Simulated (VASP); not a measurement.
# Ta11WN20 (a cell with a defect) in VASP: further runs

The runs below take Ta11WN20 (a cell with a defect) through single point, with PBEsol.

All numbers are computed with VASP 6.6.1; they aren't measurements. Logs are shortened: lines on timing, memory, paths and dates and some standing lists are left out, and cuts for length are marked.

## Step 1: The cell of the first run

The cell holds a defect, 32 atoms: a = 5.462 Å, b = 10.924 Å, c = 10.235 Å, α = 90.00°, β = 90.00°, γ = 138.42°.

## Step 2: Single point, PBEsol

File INCAR:

```
SYSTEM = Ta11WN20
ALGO     = Normal         ! electronic algorithm
EDIFF    = 1E-6           ! SCF threshold, eV
ENCUT    = 520            ! plane-wave cutoff, eV
GGA      = PS             ! functional
GGA_COMPAT= .False.      
ISIF     = 2              ! what is computed and relaxed
ISMEAR   = -1             ! smearing method
LASPH    = .True.         ! aspherical terms in the spheres
LCHARG   = .True.         ! write CHGCAR
LELF     = .True.         ! ELF
LREAL    = Auto         
LVHAR    = .True.       
LWAVE    = .False.        ! write WAVECAR
NBANDS   = 140            ! bands
NELM     = 120            ! most SCF steps
PREC     = Accurate       ! precision mode
SIGMA    = 0.01           ! smearing width, eV
```

File KPOINTS:

```
Automatic mesh
0
Gamma
  1 1 1
  0.25 0.25 0.25
```

File POSCAR:

```
Ta11WN20
1.0
    1.9387053243     -5.1062032507      0.0000000000
    3.8774106485     10.2124065013      0.0000000000
    0.0000000000      0.0000000000     10.2351147877
Ta N W
11 20 1
Direct
    0.1914106365      0.3953093705      0.2469809775
    0.8711353269      0.0694523813      0.4390689087
    0.1287789164      0.4300129561      0.5643125596
    0.1280050972      0.4312277983      0.9392156835
    0.8061761122      0.1027006189      0.7478934045
    0.8680024615      0.0669026810      0.0593551960
    0.1895430357      0.8953816290      0.2498789968
    0.1270702532      0.9290136640      0.5591609180
    0.1316982592      0.9324594461      0.9380485010
    0.8066492327      0.6045699617      0.7502699752
    0.8697068532      0.5693656132      0.0595896345
    0.0303808346      0.4735841391      0.3775719096
    0.6922629970      0.1517391985      0.5702847030
    0.3148324512      0.3519552472      0.4270361845
    0.6914589716      0.1533451742      0.9271984069
    0.2298576275      0.3854154649      0.7495107191
    0.3069878388      0.3465153213      0.0729602587
    0.0399043949      0.4731610950      0.1206229643
    0.9558474617      0.0255200025      0.8789684483
    0.7643880462      0.1163562681      0.2507072187
    0.9704949494      0.0319817611      0.6192051740
    0.0357958585      0.9694656028      0.3796620168
    0.6898525573      0.6525169407      0.5715457919
    0.3038871178      0.8398189559      0.4265597428
    0.6902043260      0.6524395664      0.9277796459
    0.2349390870      0.8837357375      0.7495651492
    0.3087333203      0.8465242293      0.0719149097
    0.0421694351      0.9732893806      0.1194851940
    0.9582280520      0.5268692824      0.8782953749
    0.7662372519      0.6141640313      0.2503409304
    0.9526436279      0.5270642836      0.6155668861
    0.8757162622      0.5667092521      0.4379449179
```

Potentials or basis: VASP PAW PBE potentials, release 64 (Ta_pv, N, W_sv).

Command:

```sh
cat potpaw_PBE.64/Ta_pv/POTCAR potpaw_PBE.64/N/POTCAR potpaw_PBE.64/W_sv/POTCAR > POTCAR
mpirun -np 1 vasp_std > vasp.out
```

OUTCAR:

```text
SYSTEM = Ta11WN20
   EDIFF = 1E-6
   ENCUT = 520
   GGA = PS
   ISIF = 2
   ISMEAR = -1
   LASPH = .True.
   LREAL = Auto
   NELM = 120
   PREC = Accurate

 ion  position               nearest neighbor table
   1  0.191  0.395  0.247-  20 2.02  18 2.03  30 2.08  17 2.09  12 2.10  14 2.13   6 3.19   2 3.21
                             4 3.22  11 3.24  32 3.29   3 3.32
   2  0.871  0.069  0.439-  22 1.96  21 2.05  14 2.06  24 2.07  20 2.18  13 2.21   8 3.00   1 3.21
                             5 3.23   7 3.26   3 3.29   8 3.32
   3  0.129  0.430  0.564-  31 1.96  13 2.02  23 2.04  16 2.13  12 2.13  14 2.24  32 2.98   5 3.16
                            10 3.23   2 3.29   1 3.32  32 3.38
   4  0.128  0.431  0.939-  29 1.95  15 2.02  25 2.04  18 2.05  16 2.18  17 2.24  11 3.00   5 3.22
                             1 3.22  10 3.25   6 3.30  11 3.33
   5  0.806  0.103  0.748-  21 2.04  16 2.05  19 2.05  26 2.07  13 2.12  15 2.14   3 3.16   4 3.22
                             2 3.23   8 3.25   9 3.25   6 3.26
   6  0.868  0.067  0.059-  28 1.95  17 2.04  27 2.04  19 2.04  20 2.21  15 2.24   9 2.99   1 3.19
                             5 3.26   7 3.26   4 3.30   9 3.32
   7  0.190  0.895  0.250-  22 2.04  30 2.04  28 2.04  20 2.08  27 2.13  24 2.14  11 3.20  32 3.21
                             8 3.23   2 3.26   9 3.26   6 3.26
   8  0.127  0.929  0.559-  21 1.95  23 2.01  22 2.04  13 2.06  26 2.20  24 2.27   2 3.00  10 3.19
                             7 3.23   5 3.25  32 3.31   2 3.32
   9  0.132  0.932  0.938-  19 1.94  15 2.04  25 2.04  28 2.05  26 2.18  27 2.25   6 2.99  10 3.19
[... 13 lines left out ...]
  20  0.764  0.116  0.251-   1 2.02   7 2.08   2 2.18   6 2.21
  21  0.970  0.032  0.619-   8 1.95   5 2.04   2 2.05
  22  0.036  0.969  0.380-   2 1.96   7 2.04   8 2.04
  23  0.690  0.653  0.572-   8 2.01   3 2.04  10 2.13  32 2.28
  24  0.304  0.840  0.427-  32 1.99   2 2.07   7 2.14   8 2.27
  25  0.690  0.652  0.928-   9 2.04   4 2.04  10 2.12  11 2.22
  26  0.235  0.884  0.750-  10 2.02   5 2.07   9 2.18   8 2.20
  27  0.309  0.847  0.072-  11 2.02   6 2.04   7 2.13   9 2.25
  28  0.042  0.973  0.119-   6 1.95   7 2.04   9 2.05
  29  0.958  0.527  0.878-   4 1.95  10 2.04  11 2.06
  30  0.766  0.614  0.250-   7 2.04   1 2.08  32 2.19  11 2.19
  31  0.953  0.527  0.616-   3 1.96  32 1.99  10 2.06
  32  0.876  0.567  0.438-  12 1.85  31 1.99  24 1.99  14 2.04  30 2.19  23 2.28   3 2.98   7 3.21
                            10 3.28   1 3.29   8 3.31   3 3.38

  LATTYP: Found a simple monoclinic cell.
 ALAT       =     5.4618577400
 B/A-ratio  =     1.8739255533
 C/A-ratio  =     1.4170164757
 COS(beta)  =    -0.3500539071

  Lattice vectors:

 A1 = (   1.9387053243,  -5.1062032507,   0.0000000000)
 A2 = (   0.0000000000,   0.0000000000, -10.2351147877)
 A3 = (   5.8161159728,   5.1062032506,   0.0000000000)

Analysis of symmetry for initial positions (statically):
=====================================================================
 Subroutine PRICEL returns:
 Original cell was already a primitive cell.

 Routine SETGRP: Setting up the symmetry group for a
 simple monoclinic supercell.

 Subroutine GETGRP returns: Found  1 space group operations
 (whereof  1 operations were pure point group operations)
 out of a pool of  4 trial point group operations.

The static configuration has the point symmetry C_1 .

Analysis of symmetry for dynamics (positions and initial velocities):
=====================================================================
 Subroutine PRICEL returns:
 Original cell was already a primitive cell.

 Routine SETGRP: Setting up the symmetry group for a
 simple monoclinic supercell.

 Subroutine GETGRP returns: Found  1 space group operations
 (whereof  1 operations were pure point group operations)
 out of a pool of  4 trial point group operations.

The dynamic configuration has the point symmetry C_1 .

 Subroutine INISYM returns: Found  1 space group operations
 (whereof  1 operations are pure point group operations),
 and found     1 'primitive' translations

----------------------------------------------------------------------------------------

                                     Primitive cell

  volume of cell :     405.2869

  direct lattice vectors                    reciprocal lattice vectors
     1.938705324 -5.106203251  0.000000000     0.257904073 -0.097920113  0.000000000
     3.877410649 10.212406501  0.000000000     0.128952037  0.048960057  0.000000000
     0.000000000  0.000000000 10.235114788     0.000000000  0.000000000  0.097702861

  length of vectors
[... 77 lines left out ...]
 generate k-points for:    1    1    1

 Generating k-lattice:

  Cartesian coordinates                     Fractional coordinates (reciprocal lattice)
     0.257904073 -0.097920113  0.000000000     1.000000000  0.000000000  0.000000000
     0.128952037  0.048960057  0.000000000     0.000000000  1.000000000  0.000000000
     0.000000000  0.000000000  0.097702861     0.000000000  0.000000000  1.000000000

  Length of vectors
     0.275867467  0.137933734  0.097702861

  Shift w.r.t. Gamma in fractional coordinates (k-lattice)
     0.250000000  0.250000000  0.250000000

 Subroutine IBZKPT returns following result:
 ===========================================

 Found      2 irreducible k-points:

 Following reciprocal coordinates:
            Coordinates               Weight
  0.250000  0.250000  0.250000      2.000000
 -0.250000 -0.250000  0.250000      2.000000
   k-points           NKPTS =      2   k-points in BZ     NKDIM =      2   number of bands    NBANDS=    140
   number of dos      NEDOS =    301   number of ions     NIONS =     32
   total plane-waves  NPLWV = 282240
   dimension x,y,z NGX =    42 NGY =   84 NGZ =   80
   dimension x,y,z NGXF=    84 NGYF=  168 NGZF=  160
   ions per type =              11  20   1
   NGX,Y,Z   is equivalent  to a cutoff of  12.78, 12.78, 12.99 a.u.
   NGXF,Y,Z  is equivalent  to a cutoff of  25.57, 25.57, 25.99 a.u.
 SYSTEM =  Ta11WN20
   PREC   = accura    normal or accurate (medium, high low for compatibility)
   ISTART =      0    job   : 0-new  1-cont  2-samecut
   ICHARG =      2    charge: 1-file 2-atom 10-const
   ISPIN  =      1    spin polarized calculation?
   LNONCOLLINEAR =      F non collinear calculations
   LSORBIT =      F    spin-orbit coupling
   LASPH  =      T    aspherical Exc in radial PAW
   ENCUT  =  520.0 eV  38.22 Ry    6.18 a.u.  10.16 20.31 19.03*2*pi/ulx,y,z
   NELM   =    120;   NELMIN=  2; NELMDL= -5     # of ELM steps
   EDIFF  = 0.1E-05   stopping-criterion for ELM
   LREAL  =      T    real-space projection
   EDIFFG = 0.1E-04   stopping-criterion for IOM
   NSW    =      0    number of steps for IOM
   IBRION =     -1    ionic relax: 0-MD 1-quasi-New 2-CG
   NFREE  =      0    steps in history (QN), initial steepest desc. (CG)
   ISIF   =      2    stress and relaxation
   ISYM   =      2    0-nonsym 1-usesym 2-fastsym
   POTIM  = 0.5000    time-step for ionic-motion
   TEBEG  =    0.0;   TEEND  =   0.0 temperature during run
   PSTRESS=    0.0 pullay stress
   NELECT =     235.0000    total number of electrons
   NUPDOWN=      -1.0000    fix difference up-down
   EMIN   =  10.00;   EMAX   =-10.00  energy-range for DOS
   EFERMI =   0.00;   METHOD = LEGACY
   ISMEAR =    -1;   SIGMA  =   0.01  broadening in eV -4-tet -1-fermi 0-gaus
   EFERMI_NEDOS =   21; number of points for ismear=-14 and -15
   IALGO  =     38    algorithm
   IMIX   =      4    mixing-type and parameters
     AMIX     =   0.40;   BMIX     =  1.00
     AMIX_MAG =   1.60;   BMIX_MAG =  1.00
  volume/ion in A,a.u.               =      12.67        85.47
  Fermi-wavevector in a.u.,A,eV,Ry     =   1.365138  2.579737 25.355844  1.863602
  Thomas-Fermi vector in A             =   2.491393
   LORBIT       =      0    0 simple, 1 ext, 2 COOP (PROOUT), +10 PAW based schemes
   GGA     = PS    functional components
   LHFCALC =     F    Hartree Fock is set to
   AEXX    =    0.0000 exact exchange contribution
   IVDW    =     0    specifies the selected vdW correction
   LEPSILON=     F    determine dielectric tensor
   LRPA    =     F    only Hartree local field effects (RPA)
 non-spin polarized calculation
  energy-cutoff  :      520.00
  volume of cell :      405.29
 maximum number of plane-waves:     10916
 NGX is ok and might be reduce to    42
   NGX = 21   NGY = 41   NGZ = 39

 number of electron     234.9999993 magnetization

 Free energy of the ion-electron system (eV)
  ---------------------------------------------------
  ext. energy  EPLUGINS =         0.00000000
  ---------------------------------------------------
  free energy    TOTEN  =      -357.72251122 eV

  energy without entropy =     -357.71399645  energy(sigma->0) =     -357.71825384

 E-fermi :   5.6784     XC(G=0): -11.4806

 val. band max:        5.6612093241   @ k =   0.2500   0.2500   0.2500
 cond. band min:       5.6956280229   @ k =  -0.2500  -0.2500   0.2500
 fundamental gap:      0.0344186988
 Fermi energy:         5.6784186519

 k-point     1 :       0.2500    0.2500    0.2500
  band No.  band energies     occupation
      1     -70.4055      2.00000
      2     -34.8779      2.00000
      3     -34.5859      2.00000
      4     -34.5518      2.00000
      5     -30.8048      2.00000
      6     -30.7880      2.00000
[... 121 lines left out ...]
    128       7.0110      0.00000
    129       7.0622      0.00000

 k-point     2 :      -0.2500   -0.2500    0.2500
  band No.  band energies     occupation
      1     -70.4055      2.00000
      2     -34.8779      2.00000
      3     -34.5859      2.00000
      4     -34.5518      2.00000
      5     -30.8034      2.00000
      6     -30.7906      2.00000
[... 121 lines left out ...]
    128       6.9557      0.00000
    129       7.0450      0.00000
 [bands above 129 left out]

------------------------ aborting loop because EDIFF is reached ----------------------------------------

  FORCE on cell =-STRESS in cart. coord.  units (eV):
  Direction    XX          YY          ZZ          XY          YZ          ZX
  --------------------------------------------------------------------------------------
  -------------------------------------------------------------------------------------
  Total       -1.9150655     -1.2507197      0.6704729      1.2684610      0.8051061     -0.3113789
  in kB       -7.5706227     -4.9443360      2.6505087      5.0144707      3.1827394     -1.2309407
  external PRESSURE =      -3.2881500 kB  Pullay stress =       0.0000000 kB

 VOLUME and BASIS-vectors are now :
 -----------------------------------------------------------------------------
  energy-cutoff  :      520.00
  volume of cell :      405.29
      direct lattice vectors                 reciprocal lattice vectors
     1.938705324 -5.106203251  0.000000000     0.257904073 -0.097920113  0.000000000
     3.877410649 10.212406501  0.000000000     0.128952037  0.048960057  0.000000000
     0.000000000  0.000000000 10.235114788     0.000000000  0.000000000  0.097702861

 POSITION                                       TOTAL-FORCE (eV/Angst)
 -----------------------------------------------------------------------------------
      1.90387      3.05968      2.52788         0.027985      0.040649      0.079143
      1.95817     -3.73892      4.49392         0.025609      0.001409     -0.031068
      1.91700      3.73390      5.77580        -0.006875     -0.061873     -0.025081
      1.92021      3.75025      9.61298        -0.025514     -0.028546     -0.025481
      1.96115     -3.06768      7.65477        -0.001582     -0.004942     -0.022943
      1.94221     -3.74896      0.60751        -0.021112      0.025456      0.024350
[... 24 lines left out ...]
      3.89054      0.51820      6.30040        -0.019983     -0.013994      0.137606
      3.89512      1.31588      4.48242        -0.030812      0.151584     -0.017032
 -----------------------------------------------------------------------------------
    total drift:                                0.000135      0.001597     -0.001514

  FREE ENERGIE OF THE ION-ELECTRON SYSTEM (eV)
  ---------------------------------------------------
  free  energy   TOTEN  =      -357.7225112203 eV

  energy  without entropy=     -357.7139964535  energy(sigma->0) =     -357.71825384
```

Wall time 7.9 min (1 thread of Intel Xeon Platinum 8488C (Sapphire Rapids), shared host); peak memory 0.64 GiB.

What came out:

```
Free energy            : -357.7225 eV
Pressure               : -0.3 GPa
Largest force          : 0.182 eV/Å
Band gap on the k mesh : zero (an odd number of electrons rules out a gap without spin polarisation)
```

Forces in eV/Å, atoms in the order of the input:
```
Ta   0.028  0.041  0.079
Ta   0.026  0.001 -0.031
Ta  -0.007 -0.062 -0.025
Ta  -0.026 -0.029 -0.025
Ta  -0.002 -0.005 -0.023
Ta  -0.021  0.025  0.024
Ta   0.001 -0.008  0.018
Ta  -0.004  0.019  0.020
Ta   0.004 -0.029  0.007
Ta   0.015  0.018 -0.028
Ta   0.017  0.019  0.017
N   -0.009 -0.111 -0.144
N   -0.070  0.017 -0.003
N    0.032 -0.036  0.027
N    0.061  0.025  0.016
N    0.004  0.041  0.024
N   -0.044 -0.018 -0.042
N    0.019 -0.027  0.009
N    0.017  0.036 -0.020
N   -0.023 -0.014 -0.031
N   -0.011  0.010  0.088
N    0.009 -0.008 -0.085
N   -0.036 -0.003 -0.016
N    0.106 -0.005 -0.003
N    0.044  0.015  0.034
N    0.010 -0.002  0.015
N   -0.052 -0.027 -0.017
N   -0.009 -0.027  0.021
N    0.000  0.010 -0.010
N   -0.028 -0.007 -0.019
N   -0.020 -0.014  0.138
W   -0.031  0.152 -0.017
```

Levels at points of the mesh, in eV from the Fermi level:
```csv
k point,band 115,band 116,band 117,band 118,band 119,band 120
"(0.25, 0.25, 0.25)",-2.36,-2.21,-1.96,-0.02,0.17,0.38
```

Caveat: the k points lie up to 1.23 Å⁻¹ apart, too coarse for converged energies and pressures of a metal; the PAW data sets were made with another functional, which shifts forces and pressure a little; spin-orbit coupling is left out, which moves the levels of the heavy elements.

## Step 3: Single point, PBEsol

File INCAR:

```
ALGO     = Normal         # electronic algorithm
EDIFF    = 1E-6           # SCF threshold, eV
ENCUT    = 520            # plane-wave cutoff, eV
GGA      = PS             # functional
GGA_COMPAT= F            
ISIF     = 2              # what is computed and relaxed
ISMEAR   = -1             # smearing method
LASPH    = T              # aspherical terms in the spheres
LCHARG   = F              # write CHGCAR
LREAL    = Auto         
LWAVE    = F              # write WAVECAR
NBANDS   = 140            # bands
NELECT   = 234.0        
NELM     = 120            # most SCF steps
PREC     = Accurate       # precision mode
SIGMA    = 0.01           # smearing width, eV
```

KPOINTS is that of step 2.

File POSCAR:

```
Ta11WN20
1.0
    1.9387053243     -5.1062032507      0.0000000000
    3.8774106485     10.2124065013      0.0000000000
    0.0000000000      0.0000000000     10.2351147877
Ta N W
11 20 1
Direct
    0.1906989812      0.3957310551      0.2461906323
    0.8735520545      0.0694607810      0.4380349985
    0.1359586565      0.4321743947      0.5638830933
    0.1265499107      0.4315844623      0.9389870944
    0.8073203462      0.1016885293      0.7489179162
    0.8672819941      0.0667996176      0.0598818766
    0.1868302830      0.8949078913      0.2488809457
    0.1318610065      0.9326163187      0.5608477830
    0.1335171139      0.9336718660      0.9392605757
    0.8057133783      0.6048832923      0.7525682110
    0.8680387106      0.5686217917      0.0601441531
    0.0334144911      0.4759031443      0.3763811331
    0.6976261920      0.1536368533      0.5687238511
    0.3182893619      0.3535150508      0.4272733198
    0.6926698222      0.1537167542      0.9262392408
    0.2301451941      0.3854210617      0.7474175418
    0.3056768456      0.3467001893      0.0731233024
    0.0358710266      0.4715638328      0.1198835604
    0.9578692056      0.0264977241      0.8796128028
    0.7645372096      0.1151197551      0.2520043331
    0.9697856356      0.0316154779      0.6193663936
    0.0439911236      0.9728933089      0.3806726154
    0.6916336118      0.6548344755      0.5716674990
    0.3023657489      0.8373286315      0.4282053898
    0.6892623289      0.6532460267      0.9262836866
    0.2377496464      0.8840932599      0.7491907522
    0.3078234114      0.8462014739      0.0724666468
    0.0422928091      0.9734254250      0.1199203070
    0.9550565354      0.5262102882      0.8780595372
    0.7648838701      0.6150512775      0.2514460445
    0.9504891607      0.5263880561      0.6138857428
    0.8805842807      0.5680402032      0.4403650074
```

Potentials or basis: VASP PAW PBE potentials, release 64 (Ta_pv, N, W_sv).

Command:

```sh
cat potpaw_PBE.64/Ta_pv/POTCAR potpaw_PBE.64/N/POTCAR potpaw_PBE.64/W_sv/POTCAR > POTCAR
mpirun -np 1 vasp_std > vasp.out
```

Wall time 7.7 min (1 thread of Intel Xeon Platinum 8488C (Sapphire Rapids), shared host); peak memory 0.64 GiB.

Results (log left out):

```yaml
Free_energy: -363.3366 eV
Largest_force: 0.191 eV/Å
```

Forces in eV/Å, atoms in the order of the input:
```
Ta   0.038  0.041  0.105
Ta   0.007  0.001 -0.014
Ta   0.009 -0.023 -0.033
Ta  -0.047 -0.030 -0.009
Ta   0.006  0.000 -0.035
Ta   0.003  0.035  0.026
Ta   0.020 -0.023  0.050
Ta  -0.013 -0.005 -0.014
Ta   0.014 -0.040 -0.007
Ta   0.015  0.011 -0.054
Ta   0.009  0.038  0.024
N   -0.011 -0.124 -0.139
N   -0.079  0.013  0.025
N    0.051 -0.041  0.018
N    0.048  0.023  0.023
N    0.010  0.028  0.034
N   -0.032 -0.018 -0.048
N    0.038 -0.041  0.010
N    0.006  0.022 -0.017
N   -0.012 -0.009 -0.031
N   -0.017  0.022  0.105
N    0.012 -0.024 -0.091
N   -0.035  0.016  0.001
N    0.140 -0.006 -0.012
N    0.061  0.008  0.025
N    0.011  0.004  0.022
N   -0.067 -0.026 -0.034
N   -0.008 -0.008  0.011
N   -0.006  0.020 -0.013
N   -0.054  0.000 -0.036
N   -0.018 -0.017  0.162
W   -0.099  0.153 -0.056
```

Levels at points of the mesh, in eV from the Fermi level:
| k point | band 115 | band 116 | band 117 | band 118 | band 119 | band 120 |
| --- | --- | --- | --- | --- | --- | --- |
| (0.25, 0.25, 0.25) | -0.83 | -0.68 | -0.42 | 1.47 | 1.67 | 1.90 |

Caveat: the k points lie up to 1.23 Å⁻¹ apart; the cell carries a net charge on a neutralising background, which shifts energy and pressure; the cell is charged against a uniform background, so pressure and absolute levels hang on convention; the PAW data sets were made with another functional, which shifts forces and pressure a little; spin-orbit coupling is left out, which moves the levels of the heavy elements.
